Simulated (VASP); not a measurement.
# NiS: what each functional gives, and what it costs, part 8 of 10

Aim: the band gap of NiS at many levels of theory on one cell, with the cost of each. The start is a cell from a database of measured crystal structures.

VASP 6.6.1, plane waves and PAW; the level of theory is named at each step.

So far, least gap on mesh and path (eV): step 10 (bands, level r2SCAN) 0.581; step 11 (bands, level TB-mBJ) 1.59.

**12. Bands with AM05**

This step: AM05, spin-polarised from an antiferromagnetic start; plane waves and PAW (Ni, S) (VASP 6.6.1).

AM05 is built from the electron gas and the surface model, and does well on lattice constants.

INCAR

```
SYSTEM = NiS
PREC = Accurate
ENCUT = 400
EDIFF = 1E-06
NELM = 100
ISMEAR = 0
SIGMA = 0.02
LREAL = .FALSE.
ALGO = Normal
GGA = AM
NBANDS = 32
ISPIN = 2
MAGMOM = 1.2 -1.2 0 0
LASPH = .TRUE.
LMAXMIX = 4
LORBIT = 11
LWAVE = .FALSE.
LCHARG = .FALSE.
KPAR = 8
```

POSCAR

```
NiS
1.0
    3.4300000000      0.0000000000      0.0000000000
   -1.7150000000      2.9704671350      0.0000000000
    0.0000000000      0.0000000000      5.3400000000
Ni S
2 2
Direct
    0.0000000000      0.0000000000      0.0000000000
    0.0000000000      0.0000000000      0.5000000000
    0.3333333333      0.6666666667      0.2500000000
    0.6666666667      0.3333333333      0.7500000000
```

KPOINTS

```
Automatic mesh
0
Gamma
5 5 3
0 0 0
```

KPOINTS_OPT

```
Line mode
16
Line-mode
Reciprocal
  0.00000000   0.00000000   0.00000000 GAMMA
  0.50000000   0.00000000   0.00000000 M

  0.50000000   0.00000000   0.00000000 M
  0.33333333   0.33333333   0.00000000 K

  0.33333333   0.33333333   0.00000000 K
  0.00000000   0.00000000   0.00000000 GAMMA

  0.00000000   0.00000000   0.00000000 GAMMA
  0.00000000   0.00000000   0.50000000 A

  0.00000000   0.00000000   0.50000000 A
  0.50000000   0.00000000   0.50000000 L

  0.50000000   0.00000000   0.50000000 L
  0.33333333   0.33333333   0.50000000 H

  0.33333333   0.33333333   0.50000000 H
  0.00000000   0.00000000   0.50000000 A

  0.50000000   0.00000000   0.50000000 L
  0.50000000   0.00000000   0.00000000 M

  0.33333333   0.33333333   0.00000000 K
  0.33333333   0.33333333   0.50000000 H
```

Potentials, in the order of the species: Ni and S (PBE family, release 64).

Command:

```console
$ mpirun -np 8 vasp_std
```

What it wrote:

```text
[... set-up lines as in an earlier step ...]
 entering main loop
       N       E                     dE             d eps       ncg     rms          rms(c)
DAV:   1     0.192429230405E+03    0.19243E+03   -0.11013E+04  1304   0.952E+02
DAV:   2    -0.593475972532E+01   -0.19836E+03   -0.17883E+03  1344   0.237E+02
DAV:   3    -0.231232068459E+02   -0.17188E+02   -0.16097E+02  1576   0.746E+01
DAV:   4    -0.235301649125E+02   -0.40696E+00   -0.40520E+00  1448   0.117E+01
[...]
DAV:  18    -0.213516799817E+02   -0.54882E-05   -0.16154E-05  1960   0.537E-02    0.653E-03
DAV:  19    -0.213516818140E+02   -0.18324E-05   -0.55249E-06  1256   0.593E-02    0.438E-03
DAV:  20    -0.213516825303E+02   -0.71624E-06   -0.80917E-06  1616   0.660E-02
   1 F= -.21351683E+02 E0= -.21349726E+02  d E =-.391357E-02  mag=     0.0000
 Start KPOINTS_OPT (optional k-point list driver)
k-point batch [1-10\144]
       N       E                     dE             ncg
DAV:   1     0.361300980760E+04    0.13061E+04     1304
DAV:   2     0.154008008913E+04   -0.20729E+04     1368
DAV:   3     0.135530429780E+04   -0.18478E+03     1480
DAV:   4     0.135098288224E+04   -0.43214E+01     1528
DAV:   5     0.135086680539E+04   -0.11608E+00     1704
DAV:   6     0.135086385385E+04   -0.29515E-02     1568
DAV:   7     0.135086370902E+04   -0.14483E-03     1816
DAV:   8     0.135086370866E+04   -0.36016E-06     1192
[...]
k-point batch [141-144\144]
       N       E                     dE             ncg
DAV:   1     0.805410186672E+04   -0.31588E+04      536
DAV:   2     0.727240465918E+04   -0.78170E+03      544
DAV:   3     0.721023411965E+04   -0.62171E+02      640
DAV:   4     0.720888701879E+04   -0.13471E+01      600
DAV:   5     0.720884446448E+04   -0.42554E-01      760
DAV:   6     0.720884346799E+04   -0.99649E-03      640
DAV:   7     0.720884344111E+04   -0.26887E-04      792
DAV:   8     0.720884344103E+04   -0.76772E-07      456
```

Run time: 67 s. Hardware: 8 MPI ranks of AMD EPYC 7R43, shared host; peak memory 1.3 GiB; 8.8 min of CPU time.

From OUTCAR (step 12):

```text
  Total       -2.5562635     -2.5562635     -4.3042305      0.0000000      0.0000000      0.0000000
  in kB      -75.2759192    -75.2759192   -126.7494183      0.0000000      0.0000000      0.0000000
  external PRESSURE =     -92.4337522 kB  Pullay stress =       0.0000000 kB

 POSITION                                       TOTAL-FORCE (eV/Angst)
 -----------------------------------------------------------------------------------
      0.00000      0.00000      0.00000        -0.000000      0.000000      0.000000
      0.00000      0.00000      2.67000        -0.000000      0.000000      0.000000
     -0.00000      1.98031      1.33500         0.000000      0.000000     -0.000000
      1.71500      0.99016      4.00500        -0.000000     -0.000000      0.000000
 -----------------------------------------------------------------------------------
    total drift:                               -0.000000      0.000000      0.000000

  FREE ENERGIE OF THE ION-ELECTRON SYSTEM (eV)
  ---------------------------------------------------
  free  energy   TOTEN  =       -21.3516825303 eV

  energy  without entropy=      -21.3477689610  energy(sigma->0) =      -21.34972575

 magnetization (x)
# of ion       s       p       d       tot
------------------------------------------
    1       -0.000  -0.000   0.002   0.002
    2        0.000   0.000  -0.002  -0.002
    3        0.000   0.000   0.000   0.000
    4        0.000   0.000   0.000   0.000
--------------------------------------------------
tot          0.000   0.000   0.000   0.000

[... 2 parts as in an earlier step ...]

[... 1 further part left out ...]
[key lines of the parts left out:]
E-fermi :   8.5160
```

At this level the cell is under a tension of 9.2 GPa, so at these settings it is away from equilibrium.

Both spin channels agree. The electronic bands at the labelled points (eV, zero at the Fermi level; # counts the bands kept):

| point | #11 | #12 | #13 | #14 | #15 | #16 | #17 | #18 |
| --- | --- | --- | --- | --- | --- | --- | --- | --- |
| Γ | -1.54 | -1.54 | -0.99 | -0.50 | 1.43 | 1.43 | 3.56 | 4.21 |
| 0.53 of the way | -1.54 | -1.41 | -0.72 | -0.34 | 0.43 | 1.28 | 4.76 | 5.67 |
| M | -1.73 | -1.47 | -1.29 | -0.84 | 0.52 | 1.49 | 4.46 | 4.74 |
| 0.53 of the way | -1.71 | -1.40 | -1.34 | -0.53 | 0.13 | 0.33 | 3.32 | 5.96 |
| K | -1.70 | -1.42 | -0.77 | -0.77 | -0.29 | -0.29 | 2.74 | 7.58 |
| 0.53 of the way | -1.55 | -1.35 | -0.69 | 0.25 | 0.40 | 0.41 | 5.39 | 6.09 |
| Γ | -1.54 | -1.54 | -0.99 | -0.50 | 1.43 | 1.43 | 3.56 | 4.21 |
| 0.47 of the way | -1.65 | -0.85 | -0.67 | -0.67 | 1.23 | 1.23 | 4.04 | 4.99 |
| A | -1.61 | -1.61 | 0.48 | 0.48 | 0.48 | 0.48 | 5.20 | 5.20 |
| 0.47 of the way | -1.17 | -1.17 | -0.50 | -0.50 | 0.13 | 0.13 | 4.98 | 4.98 |
| L | -1.54 | -1.54 | -0.42 | -0.42 | 0.29 | 0.29 | 3.43 | 3.43 |
| 0.47 of the way | -1.63 | -1.63 | -0.95 | -0.95 | 0.87 | 0.87 | 4.22 | 4.22 |
| H | -1.47 | -1.47 | -1.25 | -1.25 | 1.22 | 1.22 | 5.39 | 5.39 |
| 0.47 of the way | -1.20 | -1.20 | -0.91 | -0.91 | 0.31 | 0.31 | 5.41 | 5.41 |
| A | -1.61 | -1.61 | 0.48 | 0.48 | 0.48 | 0.48 | 5.20 | 5.20 |
| jump to L | -1.54 | -1.54 | -0.42 | -0.42 | 0.29 | 0.29 | 3.43 | 3.43 |
| 0.53 of the way | -1.68 | -1.37 | -1.35 | -0.58 | 0.66 | 0.85 | 3.11 | 4.66 |
| M | -1.73 | -1.47 | -1.29 | -0.84 | 0.52 | 1.49 | 4.46 | 4.74 |
| jump to K | -1.70 | -1.42 | -0.77 | -0.77 | -0.29 | -0.29 | 2.74 | 7.58 |
| 0.47 of the way | -1.62 | -1.52 | -1.04 | -1.04 | 0.39 | 0.39 | 3.64 | 6.84 |
| H | -1.47 | -1.47 | -1.25 | -1.25 | 1.22 | 1.22 | 5.39 | 5.39 |

Of the projections kept (Ni, S), the largest for each band there; the rest of the weight can lie on other orbitals:

| point | #11 | #12 | #13 | #14 | #15 | #16 | #17 | #18 |
| --- | --- | --- | --- | --- | --- | --- | --- | --- |
| Γ | Ni 1.00 | Ni 1.00 | S 0.94 | Ni 0.97 | Ni 0.62 | Ni 0.62 | Ni 0.61 | Ni 0.51 |
| M | Ni 0.98 | Ni 1.00 | Ni 1.00 | Ni 0.91 | Ni 0.84 | Ni 0.58 | Ni 0.70 | Ni 0.89 |
| K | Ni 1.00 | Ni 1.00 | Ni 0.89 | Ni 0.89 | Ni 0.84 | Ni 0.84 | Ni 1.00 | Ni 0.53 |
| Γ | Ni 1.00 | Ni 1.00 | S 0.94 | Ni 0.97 | Ni 0.62 | Ni 0.62 | Ni 0.61 | Ni 0.51 |
| A | Ni 0.86 | Ni 0.86 | Ni 0.57 | Ni 0.57 | Ni 0.57 | Ni 0.57 | Ni 0.64 | Ni 0.64 |
| L | Ni 0.98 | Ni 0.98 | Ni 0.77 | Ni 0.77 | Ni 0.73 | Ni 0.73 | Ni 0.69 | Ni 0.69 |

There is no gap at this level.

**13. Bands with SCAN**

This step: SCAN, spin-polarised from an antiferromagnetic start; plane waves and PAW (Ni, S) (VASP 6.6.1).

SCAN adds the kinetic-energy density; it is numerically more delicate than r2SCAN.

INCAR: that of step 12 with these lines changed.

```diff
@@ -9,3 +9,4 @@
 ALGO = Normal
-GGA = AM
+METAGGA = SCAN
+LASPH = .TRUE.
 NBANDS = 32
@@ -13,3 +14,2 @@
 MAGMOM = 1.2 -1.2 0 0
-LASPH = .TRUE.
 LMAXMIX = 4
```

POSCAR is that of step 12.

KPOINTS is that of step 12.

KPOINTS_OPT is that of step 12.

Command:

```console
$ mpirun -np 8 vasp_std
```

What it wrote:

```text
[... set-up lines as in an earlier step ...]
 entering main loop
       N       E                     dE             d eps       ncg     rms          rms(c)
DAV:   1     0.162043055278E+03    0.16204E+03   -0.11292E+04  1304   0.976E+02
DAV:   2    -0.419075798016E+02   -0.20395E+03   -0.18385E+03  1352   0.243E+02
DAV:   3    -0.599034045619E+02   -0.17996E+02   -0.16834E+02  1552   0.780E+01
DAV:   4    -0.603214911478E+02   -0.41809E+00   -0.41664E+00  1456   0.120E+01
[...]
DAV:  20    -0.536632208092E+02    0.12176E-04   -0.28520E-08   736   0.370E-03    0.921E-04
DAV:  21    -0.536632178536E+02    0.29556E-05   -0.22393E-08   712   0.162E-03    0.826E-04
DAV:  22    -0.536632173112E+02    0.54242E-06   -0.11210E-08   736   0.832E-04
   1 F= -.53663217E+02 E0= -.53663217E+02  d E =-.154527E-35  mag=     0.0000
 Start KPOINTS_OPT (optional k-point list driver)
k-point batch [1-10\144]
       N       E                     dE             ncg
DAV:   1     0.352353131401E+04    0.12166E+04     1296
DAV:   2     0.135904075183E+04   -0.21645E+04     1376
DAV:   3     0.115988547925E+04   -0.19916E+03     1504
DAV:   4     0.115543537007E+04   -0.44501E+01     1528
DAV:   5     0.115530717709E+04   -0.12819E+00     1816
DAV:   6     0.115530431144E+04   -0.28657E-02     1608
DAV:   7     0.115530426879E+04   -0.42652E-04     1880
DAV:   8     0.115530426859E+04   -0.20199E-06     1112
[...]
k-point batch [141-144\144]
       N       E                     dE             ncg
DAV:   1     0.802999595228E+04   -0.31829E+04      520
DAV:   2     0.719941991950E+04   -0.83058E+03      544
DAV:   3     0.712872132742E+04   -0.70699E+02      632
DAV:   4     0.712716439757E+04   -0.15569E+01      600
DAV:   5     0.712711018018E+04   -0.54217E-01      752
DAV:   6     0.712710836380E+04   -0.18164E-02      664
DAV:   7     0.712710834282E+04   -0.20988E-04      784
DAV:   8     0.712710834271E+04   -0.10286E-06      456
```

Run time: 3.5 min. Hardware: 8 MPI ranks; peak memory 1.5 GiB.

From OUTCAR (step 13):

```text
  Total        1.5242977      1.5242977      1.5411150      0.0000000      0.0000000      0.0000000
  in kB       44.8869643     44.8869643     45.3821955      0.0000000      0.0000000      0.0000000
  external PRESSURE =      45.0520414 kB  Pullay stress =       0.0000000 kB

 POSITION                                       TOTAL-FORCE (eV/Angst)
 -----------------------------------------------------------------------------------
      0.00000      0.00000      0.00000         0.000000      0.000000     -0.000000
      0.00000      0.00000      2.67000         0.000000      0.000000     -0.000000
     -0.00000      1.98031      1.33500        -0.000000      0.000000     -0.000000
      1.71500      0.99016      4.00500         0.000000     -0.000000      0.000000
 -----------------------------------------------------------------------------------
    total drift:                               -0.000000      0.000000      0.000000

  FREE ENERGIE OF THE ION-ELECTRON SYSTEM (eV)
  ---------------------------------------------------
  free  energy   TOTEN  =       -53.6632173112 eV

  energy  without entropy=      -53.6632173112  energy(sigma->0) =      -53.66321731

 magnetization (x)
# of ion       s       p       d       tot
------------------------------------------
    1       -0.007  -0.022   1.250   1.221
    2        0.007   0.022  -1.250  -1.221
    3        0.000   0.000   0.000   0.000
    4        0.000   0.000   0.000   0.000
--------------------------------------------------
tot          0.000   0.000   0.000   0.000

[... 2 parts as in an earlier step ...]

[... 1 further part left out ...]
[key lines of the parts left out:]
E-fermi :   8.1702
```

At this level the cell is under a pressure of 4.5 GPa, so at these settings it is away from equilibrium.

Both spin channels agree. Electronic bands along the path, in eV, zero at the valence-band top; v1 is the highest filled band, c1 the lowest empty one:

| point | v4 | v3 | v2 | v1 | c1 | c2 | c3 | c4 |
| --- | --- | --- | --- | --- | --- | --- | --- | --- |
| Γ | -1.35 | -1.27 | -1.27 | -0.58 | 2.11 | 2.11 | 4.36 | 5.11 |
| 0.53 of the way | -2.09 | -1.55 | -1.53 | -0.56 | 1.62 | 2.11 | 5.37 | 6.22 |
| M | -2.31 | -2.04 | -1.62 | -0.99 | 1.37 | 2.29 | 5.07 | 5.21 |
| 0.53 of the way | -2.36 | -2.03 | -1.67 | -1.04 | 1.28 | 1.30 | 3.72 | 6.50 |
| K | -2.39 | -2.17 | -1.42 | -1.42 | 1.03 | 1.03 | 3.02 | 8.34 |
| 0.53 of the way | -2.15 | -1.75 | -1.50 | -0.20 | 1.38 | 1.85 | 5.91 | 6.68 |
| Γ | -1.35 | -1.27 | -1.27 | -0.58 | 2.11 | 2.11 | 4.36 | 5.11 |
| 0.47 of the way | -1.62 | -1.42 | -0.57 | -0.57 | 2.01 | 2.01 | 4.78 | 5.83 |
| A | -2.25 | -1.97 | 0.00 | 0.00 | 1.85 | 1.85 | 5.82 | 5.98 |
| 0.47 of the way | -2.06 | -1.35 | -1.20 | -0.48 | 0.96 | 1.46 | 5.51 | 5.62 |
| L | -2.14 | -2.06 | -1.19 | -0.56 | 1.05 | 1.96 | 3.99 | 4.14 |
| 0.47 of the way | -2.26 | -2.05 | -1.39 | -1.06 | 1.51 | 2.17 | 4.82 | 4.97 |
| H | -2.02 | -2.02 | -1.52 | -1.52 | 2.14 | 2.14 | 6.17 | 6.17 |
| 0.47 of the way | -1.94 | -1.81 | -1.40 | -0.83 | 1.20 | 1.34 | 5.99 | 6.14 |
| A | -2.25 | -1.97 | 0.00 | 0.00 | 1.85 | 1.85 | 5.82 | 5.98 |
| jump to L | -2.14 | -2.06 | -1.19 | -0.56 | 1.05 | 1.96 | 3.99 | 4.14 |
| 0.53 of the way | -2.22 | -2.06 | -1.48 | -0.83 | 1.66 | 1.71 | 3.77 | 5.10 |
| M | -2.31 | -2.04 | -1.62 | -0.99 | 1.37 | 2.29 | 5.07 | 5.21 |
| jump to K | -2.39 | -2.17 | -1.42 | -1.42 | 1.03 | 1.03 | 3.02 | 8.34 |
| 0.47 of the way | -2.22 | -2.22 | -1.45 | -1.45 | 1.43 | 1.43 | 4.02 | 7.68 |
| H | -2.02 | -2.02 | -1.52 | -1.52 | 2.14 | 2.14 | 6.17 | 6.17 |

Of the projections kept (Ni, S), the largest for each band there; the rest of the weight can lie on other orbitals:

| point | v4 | v3 | v2 | v1 | c1 | c2 | c3 | c4 |
| --- | --- | --- | --- | --- | --- | --- | --- | --- |
| Γ | Ni 0.96 | S 0.87 | S 0.87 | S 0.94 | Ni 0.67 | Ni 0.67 | Ni 0.62 | Ni 0.54 |
| M | Ni 0.99 | Ni 0.98 | Ni 0.85 | Ni 0.80 | Ni 0.93 | Ni 0.66 | Ni 0.87 | Ni 0.71 |
| K | Ni 0.93 | Ni 1.00 | Ni 0.80 | Ni 0.80 | Ni 0.92 | Ni 0.92 | Ni 1.00 | Ni 0.53 |
| Γ | Ni 0.96 | S 0.87 | S 0.87 | S 0.94 | Ni 0.67 | Ni 0.67 | Ni 0.62 | Ni 0.54 |
| A | Ni 0.78 | Ni 0.81 | S 0.61 | S 0.61 | Ni 0.70 | Ni 0.70 | Ni 0.64 | Ni 0.66 |
| L | Ni 0.96 | Ni 0.95 | Ni 0.58 | Ni 0.56 | Ni 0.87 | Ni 0.82 | Ni 0.71 | Ni 0.70 |

The gap is 0.96 eV, indirect, from A to a point between the labelled ones. LDA gave none; this run took 4.4 times the core time.

**14. Starting orbitals for the hybrid**

This step: PBEsol, spin-polarised from an antiferromagnetic start; plane waves and PAW (Ni, S) (VASP 6.6.1).

A hybrid converges badly from random orbitals, so a cheap semilocal run writes a WAVECAR on the same mesh first.

INCAR

```
SYSTEM = NiS
PREC = Accurate
ENCUT = 400
EDIFF = 1E-05
NELM = 100
ISMEAR = 0
SIGMA = 0.02
LREAL = .FALSE.
ALGO = Normal
GGA = PS
NBANDS = 24
ISPIN = 2
MAGMOM = 1.2 -1.2 0 0
LASPH = .TRUE.
LMAXMIX = 4
LORBIT = 11
LWAVE = .TRUE.
LCHARG = .FALSE.
KPAR = 8
```

POSCAR is that of step 13.

KPOINTS is that of step 13.

Command:

```console
$ mpirun -np 8 vasp_std
```

What it wrote:

```text
[... set-up lines as in an earlier step ...]
 entering main loop
       N       E                     dE             d eps       ncg     rms          rms(c)
DAV:   1     0.184166156881E+03    0.18417E+03   -0.12050E+04   976   0.126E+03
DAV:   2    -0.948981369042E+01   -0.19366E+03   -0.17960E+03  1032   0.283E+02
DAV:   3    -0.242512899761E+02   -0.14761E+02   -0.14164E+02  1176   0.885E+01
DAV:   4    -0.246864606211E+02   -0.43517E+00   -0.43408E+00  1144   0.156E+01
DAV:   5    -0.247037502383E+02   -0.17290E-01   -0.17283E-01  1264   0.309E+00    0.204E+01
DAV:   6    -0.264827740683E+02   -0.17790E+01   -0.28787E+01  1168   0.101E+02    0.245E+01
DAV:   7    -0.223042429566E+02    0.41785E+01   -0.10680E+01  1120   0.789E+01    0.698E+00
DAV:   8    -0.224221985172E+02   -0.11796E+00   -0.13689E+00  1248   0.788E+00    0.236E+00
DAV:   9    -0.224019780528E+02    0.20220E-01   -0.49788E-02  1296   0.339E+00    0.715E-01
DAV:  10    -0.224020494512E+02   -0.71398E-04   -0.79491E-03  1536   0.799E-01    0.400E-01
DAV:  11    -0.224029310670E+02   -0.88162E-03   -0.14161E-03  1488   0.875E-01    0.318E-01
DAV:  12    -0.224047059128E+02   -0.17748E-02   -0.13291E-03  1456   0.121E+00    0.410E-01
DAV:  13    -0.224036254065E+02    0.10805E-02   -0.88086E-04  1440   0.830E-01    0.427E-01
DAV:  14    -0.224067552731E+02   -0.31299E-02   -0.33762E-02  1232   0.671E+00    0.481E-01
DAV:  15    -0.224079572091E+02   -0.12019E-02   -0.11555E-02  1208   0.319E+00    0.159E-01
DAV:  16    -0.224082570663E+02   -0.29986E-03   -0.65760E-04  1480   0.391E-01    0.806E-02
DAV:  17    -0.224083200697E+02   -0.63003E-04   -0.43606E-04  1376   0.646E-01    0.449E-02
DAV:  18    -0.224083511034E+02   -0.31034E-04   -0.10463E-04  1088   0.976E-02    0.260E-02
DAV:  19    -0.224083478635E+02    0.32398E-05   -0.10549E-05   648   0.855E-02
   1 F= -.22408348E+02 E0= -.22406803E+02  d E =-.308954E-02  mag=    -0.0000
 writing wavefunctions
```

It took 12 s on 8 MPI ranks; peak memory 1.2 GiB; 92 s of CPU time.

Parts of OUTCAR (step 14):

```text
   k-points           NKPTS =     10   k-points in BZ     NKDIM =     10   number of bands    NBANDS=     24

   NELECT =      32.0000    total number of electrons

 E-fermi :   8.4948

 spin component 1
 k-point     1 :       0.0000    0.0000    0.0000
  band No.  band energies     occupation
    ...
     12       6.8976      1.00000
     13       6.9509      1.00000
     14       6.9509      1.00000
     15       7.5028      1.00000
     16       7.9798      1.00000
     17       9.9327      0.00000
     18       9.9327      0.00000
     19      12.0310      0.00000
     20      12.6519      0.00000
     21      15.1934      0.00000
    ...

 k-point     2 :       0.2000    0.0000    0.0000
  band No.  band energies     occupation
    ...
     11       6.7455      1.00000
     12       6.8338      1.00000
     13       6.9423      1.00000
     14       7.1542      1.00000
     15       7.8728      1.00000
     16       8.5782      0.00000
     17       8.6372      0.00000
     18       9.7423      0.00000
     19      13.3423      0.00000
     20      14.2956      0.00000
    ...

  Total       -2.3685760     -2.3685760     -4.0717379     -0.0000000     -0.0000000      0.0000000
  in kB      -69.7489678    -69.7489678   -119.9030594     -0.0000000     -0.0000000      0.0000000
  external PRESSURE =     -86.4669983 kB  Pullay stress =       0.0000000 kB

 POSITION                                       TOTAL-FORCE (eV/Angst)
 -----------------------------------------------------------------------------------
      0.00000      0.00000      0.00000        -0.000000      0.000000      0.000000
      0.00000      0.00000      2.67000        -0.000000      0.000000      0.000000
     -0.00000      1.98031      1.33500         0.000000     -0.000000     -0.000000
      1.71500      0.99016      4.00500        -0.000000      0.000000      0.000000
 -----------------------------------------------------------------------------------
    total drift:                               -0.000000      0.000000      0.000000

  FREE ENERGIE OF THE ION-ELECTRON SYSTEM (eV)
  ---------------------------------------------------
  free  energy   TOTEN  =       -22.4083478635 eV

  energy  without entropy=      -22.4052583222  energy(sigma->0) =      -22.40680309

 magnetization (x)
# of ion       s       p       d       tot
------------------------------------------
    1       -0.001  -0.002   0.072   0.069
    2        0.001   0.002  -0.072  -0.069
    3        0.000   0.000   0.000   0.000
    4        0.000   0.000   0.000   0.000
--------------------------------------------------
tot          0.000   0.000   0.000   0.000

[... 8 parts as in an earlier step ...]

[... 8 further parts left out ...]
```

At this level the cell is under a tension of 8.6 GPa, so at these settings it is away from equilibrium.

This step gave:

- SCF cycles: 19
- bands: 24
- free energy (TOTEN): -22.41 eV
- energy at zero smearing: -22.41 eV
- Fermi energy: 8.495 eV
- pressure: -8.647 GPa
- metallic: yes

Spin moment in the PAW sphere by atom:

| atom | spin moment in the PAW sphere (μB) |
| --- | --- |
| Ni1 | 0.0690 |
| Ni2 | -0.0690 |
| S3 | 0.0000 |
| S4 | 0.0000 |

(Continued in part 9 of 10.)

[Lines on the potential files, build, host, timing and source positions are cut from VASP's logs without a mark.]

[Logs are printed without paths, hosts, clocks, repeated set-up lines and the standing remarks that a program may print on its own settings, such as how far it seeks lower states.]

[Hosts, paths, dates, database ids (printed as entryN), source tags and the programs' standing remarks are cut or masked in the printed files.]

[A measured line is paired with the nearest computed mode of its activity, which favours agreement.]

[In band tables of VASP the shares of atoms and orbitals are scaled to a sum of 1 inside the atoms' spheres.]
